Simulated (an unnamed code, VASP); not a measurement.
# BiTeBr in two plane-wave programs, part 2 of 2

One calculation is typed for both programs; each brings its own data sets and cutoff. How far apart do they land? The cell is taken from a series of VASP runs on this material, whose earlier steps may have relaxed, scaled or displaced it; both programs get it as it stands.

VASP 6.6.1 and the unnamed code.

So far. Step 4 (Differences): The walks stopped with -0.01 GPa left in the unnamed code and 0.01 GPa in VASP; each walk ends within a tolerance, so the volume difference is uncertain by about these residues over the bulk modulus, most in soft cells.

### Step 5. VASP: zone-centre phonons, r2SCAN

Level of this step: r2SCAN; plane waves and PAW (Bi_d, Te, Br) (VASP).

Second derivatives magnify differences that forces hide, and they need a tight electronic threshold. The cell compared in this pair holds 110.49 Å³, against 109.50 Å³ for the pair before.

Input file INCAR:

```
SYSTEM = BiTeBr
PREC = Accurate
ENCUT = 450
EDIFF = 1E-08
NELM = 100
ISMEAR = 0
SIGMA = 0.03
LREAL = .FALSE.
ALGO = Normal
METAGGA = R2SCAN
LASPH = .TRUE.
NBANDS = 20
LORBIT = 11
LWAVE = .FALSE.
LCHARG = .FALSE.
KPAR = 2
IBRION = 6
NFREE = 2
POTIM = 0.015
NSW = 1
ISIF = 2
```

Input file POSCAR:

```
BiTeBr
1.0
    4.3177004387      0.0000000000      0.0000000000
   -2.1588502194      3.7392382658      0.0000000000
    0.0000000000      0.0000000000      6.8439471930
Bi Te Br
1 1 1
Direct
    0.0000000000      0.0000000000      0.0064728576
    0.3333333333      0.6666666667      0.2591192263
    0.6666666667      0.3333333333      0.7344079160
```

Input file KPOINTS:

```
Automatic mesh
0
Gamma
6 6 4
0 0 0
```

PAW data sets: Bi_d, Te and Br (PBE family, release 64).

Launch:

```
$ mpirun -np 2 vasp_std
```

Numbers of over 12 decimals in the logs are rounded to 6 here.

Log:

```text
[banner, memory and clock lines left out]
running    2 mpi-ranks, on    1 nodes
[...]
[... a notice as in an earlier step ...]

 LDA part: xc-table for (None), standard interpolation
 POSCAR, INCAR and KPOINTS ok, starting setup
[...]
entering main loop
       N       E                     dE             d eps       ncg     rms          rms(c)
DAV:   1     0.126432943871E+03    0.12643E+03   -0.12113E+04   960   0.118E+03
DAV:   2    -0.851409472592E+02   -0.21157E+03   -0.20453E+03  1136   0.304E+02
DAV:   3    -0.104480812608E+03   -0.19340E+02   -0.19102E+02  1180   0.105E+02
DAV:   4    -0.105014359061E+03   -0.53355E+00   -0.53302E+00  1136   0.208E+01
[...]
DAV:  15    -0.988538623259E+02   -0.30977E-06   -0.51227E-07  1088   0.602E-03    0.101E-03
DAV:  16    -0.988538623024E+02    0.23452E-07   -0.39564E-08  1096   0.120E-03    0.614E-04
DAV:  17    -0.988538623079E+02   -0.54592E-08   -0.91542E-09   688   0.814E-04
   1 F= -.98853862E+02 E0= -.98853862E+02  d E =-.296055E-14
[... from here on, the cycles between the ionic steps are left out ...]
   2 F= -.98853525E+02 E0= -.98853525E+02  d E =-.128098E-14
   6 F= -.98853389E+02 E0= -.98853389E+02  d E =-.666333E-15
   7 F= -.98853389E+02 E0= -.98853389E+02  d E =-.665751E-15
   8 F= -.98853076E+02 E0= -.98853076E+02  d E =-.488289E-15
   9 F= -.98853044E+02 E0= -.98853044E+02  d E =-.174363E-13
  10 F= -.98853701E+02 E0= -.98853701E+02  d E =-.166296E-14
  11 F= -.98853701E+02 E0= -.98853701E+02  d E =-.165933E-14
  12 F= -.98853505E+02 E0= -.98853505E+02  d E =-.423294E-15
  13 F= -.98853511E+02 E0= -.98853511E+02  d E =-.213656E-13
 Finite differences progress:
  Degree of freedom:   6/  6
  Displacement:        2/  2
  Total:              12/ 12
```

From OUTCAR (step 5):

```text
  Total       -0.0544711     -0.0544711     -0.0921264      0.0000000     -0.0000000      0.0000000
  in kB       -0.7898317     -0.7898317     -1.3358335      0.0000000     -0.0000000      0.0000000
  external PRESSURE =      -0.9718323 kB  Pullay stress =       0.0000000 kB

 POSITION                                       TOTAL-FORCE (eV/Angst)
 -----------------------------------------------------------------------------------
      0.00000      0.00000      0.04430        -0.000000     -0.000000     -0.039869
     -0.00000      2.49283      1.77340         0.000000     -0.000000     -0.006005
      2.15885      1.24641      5.01125         0.000000      0.000000      0.045874
 -----------------------------------------------------------------------------------
    total drift:                                0.000000      0.000000      0.001053

  FREE ENERGIE OF THE ION-ELECTRON SYSTEM (eV)
  ---------------------------------------------------
  free  energy   TOTEN  =       -98.8535113992 eV

  energy  without entropy=      -98.8535113992  energy(sigma->0) =      -98.85351140

[... 1 part as in an earlier step ...]

[... 2 further parts left out ...]
[key lines of the parts left out:]
E-fermi :   2.8783
```

### Step 6. The unnamed code: zone-centre phonons, r2SCAN

The same cell, functional, mesh and smearing now go to the unnamed code, which takes its cutoff from its data sets.

The cell is taken from a series of VASP runs on this material, whose earlier steps may have relaxed, scaled or displaced it; both programs get it as it stands.

Input file input.yaml:

```yaml
crystal:
  lattice:
    - [4.3177004387, 0.0, 0.0]
    - [-2.1588502194, 3.7392382658, 0.0]
    - [0.0, 0.0, 6.843947193]
  atoms:
    - { symbol: Bi, position: [0.0, 0.0, 0.0064728576] }
    - { symbol: Te, position: [0.3333333333, 0.6666666667, 0.2591192263] }
    - { symbol: Br, position: [0.6666666667, 0.3333333333, 0.734407916] }
hamiltonian:
  xc: r2scan
  pseudopotentials: { kind: paw }
kpoints:
  mp_grid: { grid: [6, 6, 4] }
scf:
  occupations: { method: gaussian, width: 0.03 }
phonons:
  method: dfpt
  qpoints: [[0, 0, 0]]
```

Launch:

```
$ dft run input.yaml --threads 4 --pin off --max-ram 9216MiB --backend cpu --events-out ev --progress --plain --runs-dir out
```

Log:

```text
[...]
Crystal: 3 atoms, lattice volume = 110.495 Å³
Basis set: ecut = 500 eV, 2815 PW (Γ), exchange–correlation on 160×160×250 points (125 copies of the dense FFT grid, shifted against one another)
Bands: 23, of which v1, the nominal top of the filled ones, is band 19 counted from 1 (18 counted from 0)
Symmetry: 6 space group operations
k-points: 47 of 144 (irreducible under 2 space group operations, time reversal used)
[...]
Γ frequencies (cm⁻¹): 0.00 0.00 0.00 67.24 67.24 112.99 113.73 113.73 158.49
  non-analytic LO–TO correction: not included (Born effective charges unavailable; polar crystals: no LO–TO splitting at Γ)
--- Phonons (arbitrary-q DFPT): 1 explicit q-point ---
  q = [0, 0, 0] (of the zone-centre solve; hermiticity 2.15e-5, symmetrization 1.36e-6): -0.00 0.00 0.00 67.24 67.24 112.99 113.73 113.73 158.49
  sum rule: each row above includes the acoustic sum rule's correction from the zone centre's row sums; it moved no ω² by more than (0.51 cm⁻¹)²
[key lines of the parts left out:]
SCF converged after 10 iterations
Free energy (F): -22200.418493 eV
Fermi energy:    6.044913 eV
```

The job ended after 95 s (4 threads of Arm Neoverse V1, shared host; peak memory 2.1 GiB; 6.2 min of CPU time).

### Step 7. Differences

What differs besides the data sets and the points named for the pairs above, as far as they apply: VASP uses finite displacements, the unnamed code perturbation theory. Total energies have different zeros and are not compared.

Compared:

| quantity | unnamed code | VASP | difference |
| --- | --- | --- | --- |
| optical mode 1 to 2 (cm⁻¹) | 67.2 | 68.5 | -1.79 % |
| optical mode 3 (cm⁻¹) | 113.0 | 112.9 | +0.12 % |
| optical mode 4 to 5 (cm⁻¹) | 113.7 | 114.1 | -0.36 % |
| optical mode 6 (cm⁻¹) | 158.5 | 158.8 | -0.22 % |

Modes are paired by rising frequency and degeneracy, not by their patterns, so a pair may still set unlike modes beside each other.

### Step 8. Results

| Property | Result |
| --- | --- |
| difference in volume (relaxation of cell and atoms, r2SCAN) | 0.13 % |
| r.m.s. difference of the optical zone-centre modes, each program's sorted by frequency (zone-centre phonons, r2SCAN) | 0.76 cm⁻¹ |
| difference in optical mode 1 to 2 (zone-centre phonons, r2SCAN) | -1.8 % |

The difference in volume is 0.13 % (relaxation of cell and atoms, r2SCAN), within the 1.2 % picked in this series as the mark of a large difference, as far as the stopping tolerances let one tell. Among the rows given in per cent, the largest difference of the zone-centre phonons, r2SCAN pair is in optical mode 1 to 2, -1.8 %. How closely two codes agree says nothing of how well the functional describes the real material.

[Lines on the potential files, build, host, timing and source positions are cut from VASP's logs without a mark.]

[Logs are printed without paths, hosts, clocks, repeated set-up lines and the standing remarks that a program may print on its own settings, such as how far it seeks lower states.]

[Hosts, paths, dates, database ids (printed as entryN), source tags and the programs' standing remarks are cut or masked in the printed files.]
